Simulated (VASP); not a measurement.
# Relaxed cell of CoTe: a test of cutoff and mesh, part 2 of 2

How far does the relaxed cell of CoTe depend on cutoff and k mesh? The starting structure is a measured crystal structure from the Crystallography Open Database. The first relaxation on each setting starts from this cell expanded by 3 % in volume.

VASP 6.6.1.

Results so far: reference 16.70 Å³ an atom; a cutoff of 270 eV 16.60 Å³ an atom; a 6×6×4 mesh 16.69 Å³ an atom.

The database entry behind the starting cell differs from later determinations by our own check (0.1 to 0.3 % short, probably kX units), so it need not match the best structure at ambient conditions.

## Step 5: Relaxation with a cutoff of 600 eV

Level of this step: PBEsol, spin-polarised from an antiferromagnetic start; plane waves and PAW (Te, Co) (VASP).

Against step 2 the input has ENCUT = 600. This run starts from the cell of an earlier relaxation, which isn't shown; the restart sets up the plane waves anew.

Input file INCAR:

```
SYSTEM = CoTe
PREC = Accurate
ENCUT = 600
EDIFF = 1E-06
NELM = 100
ISMEAR = 1
SIGMA = 0.15
LREAL = .FALSE.
ALGO = Normal
GGA = PS
NBANDS = 23
ISPIN = 2
MAGMOM = 0 0 2 -2
LMAXMIX = 4
LORBIT = 11
LWAVE = .FALSE.
LCHARG = .FALSE.
KPAR = 4
IBRION = 2
NSW = 50
ISIF = 3
EDIFFG = -0.004
```

Input file POSCAR:

```
CoTe
1.0
    3.8518997154      0.0000000000      0.0000000000
   -1.9259498578      3.3358430064      0.0000000000
    0.0000000000      0.0000000000      5.1990856489
Te Co
2 2
Direct
    0.6666666667      0.3333333333      0.7500000000
    0.3333333333      0.6666666667      0.2500000000
    0.0000000000      0.0000000000      0.5000000000
    0.0000000000      0.0000000000      0.0000000000
```

Input file KPOINTS:

```
Automatic mesh
0
Gamma
10 10 8
0 0 0
```

Potentials, in the order of the species: Te and Co (PBE family, release 64).

Run with:

```bash
> mpirun -np 4 vasp_std
```

The program printed:

```text
[... set-up lines as in an earlier step ...]
 entering main loop
       N       E                     dE             d eps       ncg     rms          rms(c)
DAV:   1     0.195836111633E+03    0.19584E+03   -0.13612E+04  6440   0.149E+03
DAV:   2    -0.107452962398E+02   -0.20658E+03   -0.19500E+03  6489   0.302E+02
DAV:   3    -0.233895353057E+02   -0.12644E+02   -0.12096E+02  8160   0.894E+01
DAV:   4    -0.237690635438E+02   -0.37953E+00   -0.37899E+00  7888   0.143E+01
[...]
DAV:  13    -0.230320774580E+02   -0.25592E-05   -0.81630E-05  9343   0.922E-02    0.509E-02
DAV:  14    -0.230320690061E+02    0.84519E-05   -0.64462E-06  7251   0.306E-02    0.239E-02
DAV:  15    -0.230320680175E+02    0.98863E-06   -0.33366E-06  5982   0.227E-02
   1 F= -.23032068E+02 E0= -.23032197E+02  d E =-.230321E+02  mag=     0.0000
[... from here on, the cycles between the ionic steps are left out ...]
   2 F= -.23032053E+02 E0= -.23032182E+02  d E =0.152367E-04  mag=     0.0000
   3 F= -.23032065E+02 E0= -.23032195E+02  d E =0.264605E-05  mag=     0.0000
   4 F= -.23032068E+02 E0= -.23032197E+02  d E =0.393485E-06  mag=    -0.0000
   5 F= -.23032068E+02 E0= -.23032198E+02  d E =-.142121E-06  mag=    -0.0000
   6 F= -.23032068E+02 E0= -.23032197E+02  d E =-.441891E-06  mag=    -0.0000
   7 F= -.23032068E+02 E0= -.23032198E+02  d E =-.208227E-06  mag=     0.0000
   8 F= -.23032068E+02 E0= -.23032197E+02  d E =-.240131E-06  mag=     0.0000
[...]
reached required accuracy - stopping structural energy minimisation
```

Elapsed: 2.3 min, on 4 MPI ranks of Intel Xeon Platinum 8488C (Sapphire Rapids), shared host; peak memory 1.5 GiB; 9.1 min of CPU time.

Parts of OUTCAR (step 5):

```text
  Total        0.0005522      0.0005522      0.0064697     -0.0000000      0.0000000      0.0000000
  in kB        0.0132429      0.0132429      0.1551588     -0.0000000      0.0000000      0.0000000
  external PRESSURE =       0.0605482 kB  Pullay stress =       0.0000000 kB

 POSITION                                       TOTAL-FORCE (eV/Angst)
 -----------------------------------------------------------------------------------
      1.92596      1.11195      3.89934         0.000000     -0.000000      0.000000
     -0.00000      2.22391      1.29978        -0.000000      0.000000      0.000000
      0.00000      0.00000      2.59956         0.000000     -0.000000      0.000000
      0.00000      0.00000      0.00000         0.000000     -0.000000      0.000000
 -----------------------------------------------------------------------------------
    total drift:                                0.000000     -0.000000      0.000000

  FREE ENERGIE OF THE ION-ELECTRON SYSTEM (eV)
  ---------------------------------------------------
  free  energy   TOTEN  =       -23.0320682576 eV

  energy  without entropy=      -23.0324556764  energy(sigma->0) =      -23.03219740

 magnetization (x)
# of ion       s       p       d       tot
------------------------------------------
    1        0.000   0.000   0.000   0.000
    2        0.000   0.000   0.000   0.000
    3       -0.000   0.000  -0.000   0.000
    4        0.000  -0.000   0.000  -0.000
--------------------------------------------------
tot          0.000   0.000   0.000   0.000

[... 2 parts as in an earlier step ...]

[... 2 further parts left out ...]
[key lines of the parts left out:]
E-fermi :  11.0426
```

With a cutoff of 600 eV the cell ends at 16.702 Å³ an atom, +0.01 % from the reference.

## Step 6: Relaxation with a 16×16×10 mesh

Against step 2 the input has a 16×16×10 mesh. This run starts from the cell of an earlier relaxation, which isn't shown; the restart sets up the plane waves anew.

INCAR: that of step 5 with these lines changed.

```diff
@@ -2,3 +2,3 @@
 PREC = Accurate
-ENCUT = 600
+ENCUT = 450
 EDIFF = 1E-06
```

Input file POSCAR:

```
CoTe
1.0
    3.8531533011      0.0000000000      0.0000000000
   -1.9265766506      3.3369286434      0.0000000000
    0.0000000000      0.0000000000      5.2018477448
Te Co
2 2
Direct
    0.6666666667      0.3333333333      0.7500000000
    0.3333333333      0.6666666667      0.2500000000
    0.0000000000      0.0000000000      0.5000000000
    0.0000000000      0.0000000000      0.0000000000
```

Input file KPOINTS:

```
Automatic mesh
0
Gamma
16 16 10
0 0 0
```

Run with:

```bash
> mpirun -np 4 vasp_std
```

The program printed:

```text
[... set-up lines as in an earlier step ...]
 entering main loop
       N       E                     dE             d eps       ncg     rms          rms(c)
DAV:   1     0.173471217330E+03    0.17347E+03   -0.11267E+04 16592   0.118E+03
DAV:   2    -0.127788277085E+02   -0.18625E+03   -0.17565E+03 16777   0.271E+02
DAV:   3    -0.234625363404E+02   -0.10684E+02   -0.10250E+02 20912   0.780E+01
DAV:   4    -0.237738309341E+02   -0.31129E+00   -0.31087E+00 20317   0.127E+01
[...]
DAV:  13    -0.230313391502E+02   -0.89762E-05   -0.87234E-05 24170   0.942E-02    0.528E-02
DAV:  14    -0.230313301379E+02    0.90123E-05   -0.64980E-06 18358   0.294E-02    0.248E-02
DAV:  15    -0.230313297170E+02    0.42091E-06   -0.47048E-06 17105   0.292E-02
   1 F= -.23031330E+02 E0= -.23031815E+02  d E =-.230313E+02  mag=    -0.0000
[...]
N       E                     dE             d eps       ncg     rms          rms(c)
DAV:   1    -0.230325002765E+02   -0.11701E-02   -0.14196E-02 17792   0.158E+00    0.293E-01
DAV:   2    -0.230343791000E+02   -0.18788E-02   -0.17439E-02 19047   0.218E+00    0.410E-01
DAV:   3    -0.230314357943E+02    0.29433E-02   -0.79557E-03 19003   0.154E+00    0.691E-02
DAV:   4    -0.230313876261E+02    0.48168E-04   -0.31350E-04 17344   0.116E-01    0.301E-02
DAV:   5    -0.230313786929E+02    0.89332E-05   -0.14235E-05 23894   0.539E-02    0.170E-02
DAV:   6    -0.230313778911E+02    0.80183E-06   -0.10125E-06  9986   0.730E-03
   2 F= -.23031378E+02 E0= -.23031857E+02  d E =-.481740E-04  mag=    -0.0000
 trial-energy change:   -0.000048  1 .order   -0.000061   -0.000096   -0.000027
 step:   1.3894(harm=  1.3894)  dis= 0.00000  next Energy=   -23.031396 (dE=-0.664E-04)
 reached required accuracy - stopping structural energy minimisation
```

It took 96 s on 4 MPI ranks; peak memory 1.8 GiB.

OUTCAR, selected parts (step 6):

```text
  Total       -0.0155119     -0.0155119     -0.0123692      0.0000000      0.0000000      0.0000000
  in kB       -0.3722723     -0.3722723     -0.2968520      0.0000000      0.0000000      0.0000000
  external PRESSURE =      -0.3471322 kB  Pullay stress =       0.0000000 kB

 POSITION                                       TOTAL-FORCE (eV/Angst)
 -----------------------------------------------------------------------------------
      1.92541      1.11164      3.89885        -0.000000     -0.000000      0.000000
     -0.00000      2.22328      1.29962         0.000000      0.000000      0.000000
      3.85083      0.00000      2.59923        -0.000000      0.000000      0.000000
      3.85083      0.00000      0.00000        -0.000000      0.000000      0.000000
 -----------------------------------------------------------------------------------
    total drift:                               -0.000000      0.000000      0.000000

  FREE ENERGIE OF THE ION-ELECTRON SYSTEM (eV)
  ---------------------------------------------------
  free  energy   TOTEN  =       -23.0313778911 eV

  energy  without entropy=      -23.0328154744  energy(sigma->0) =      -23.03185709

 magnetization (x)
# of ion       s       p       d       tot
------------------------------------------
    1        0.000   0.000   0.000   0.000
    2        0.000   0.000   0.000   0.000
    3        0.000   0.000   0.000   0.000
    4       -0.000  -0.000  -0.000  -0.000
--------------------------------------------------
tot          0.000   0.000   0.000   0.000

[... 1 part as in an earlier step ...]

[... 3 further parts left out ...]
[key lines of the parts left out:]
E-fermi :  11.0599
```

With a 16×16×10 mesh the cell ends at 16.690 Å³ an atom, -0.06 % from the reference.

## Step 7: The runs compared

```csv
run,volume (Å³/atom),change (%),pressure left (GPa),core minutes
reference,16.7,-,0.0,19.4
a cutoff of 270 eV,16.602,-0.58,0.01,11.9
a 6×6×4 mesh,16.686,-0.08,-0.02,13.0
a cutoff of 600 eV,16.702,0.01,0.01,49.0
a 16×16×10 mesh,16.69,-0.06,-0.03,32.8
```

Core minutes are wall time times ranks, summed over the relaxations behind a row (those for a bulk modulus apart), on shared hosts.

## Step 8: Outcome

```yaml
volume_of_the_reference: 16.70 Å³/atom
volume_against_the_reference_a_cutoff_of_270_ev: -0.58 %
volume_against_the_reference_a_6x6x4_mesh: -0.08 %
volume_against_the_reference_a_cutoff_of_600_ev: +0.01 %
volume_against_the_reference_a_16x16x10_mesh: -0.06 %
```

What this shows: The volume moves most with a cutoff of 270 eV: -0.58 % against the reference (450 eV, 10×10×8 mesh). On finer settings it changes by +0.01 % with a cutoff of 600 eV and -0.06 % with a 16×16×10 mesh. The axes move most with a 6×6×4 mesh: a by -0.2 % and c by +0.4 %, which partly cancels in the volume. The relaxations stop with up to 0.03 GPa left, which at a bulk modulus of 50 GPa, to name a scale, is 0.07 % of the volume, and more along a soft axis. That understates it: a restart alone still moved the volume by up to 0.4 %. A cell that shrinks at the lower cutoff is the usual mark of Pulay stress, the error that a plane-wave basis makes when it is kept while the volume changes. Further runs on this material are not shown.

[Lines on the potential files, build, host, timing and source positions are cut from VASP's logs without a mark.]

[Logs are printed without paths, hosts, clocks, repeated set-up lines and the standing remarks that a program may print on its own settings, such as how far it seeks lower states.]

[Hosts, paths, dates, database ids (printed as entryN), source tags and the programs' standing remarks are cut or masked in the printed files.]
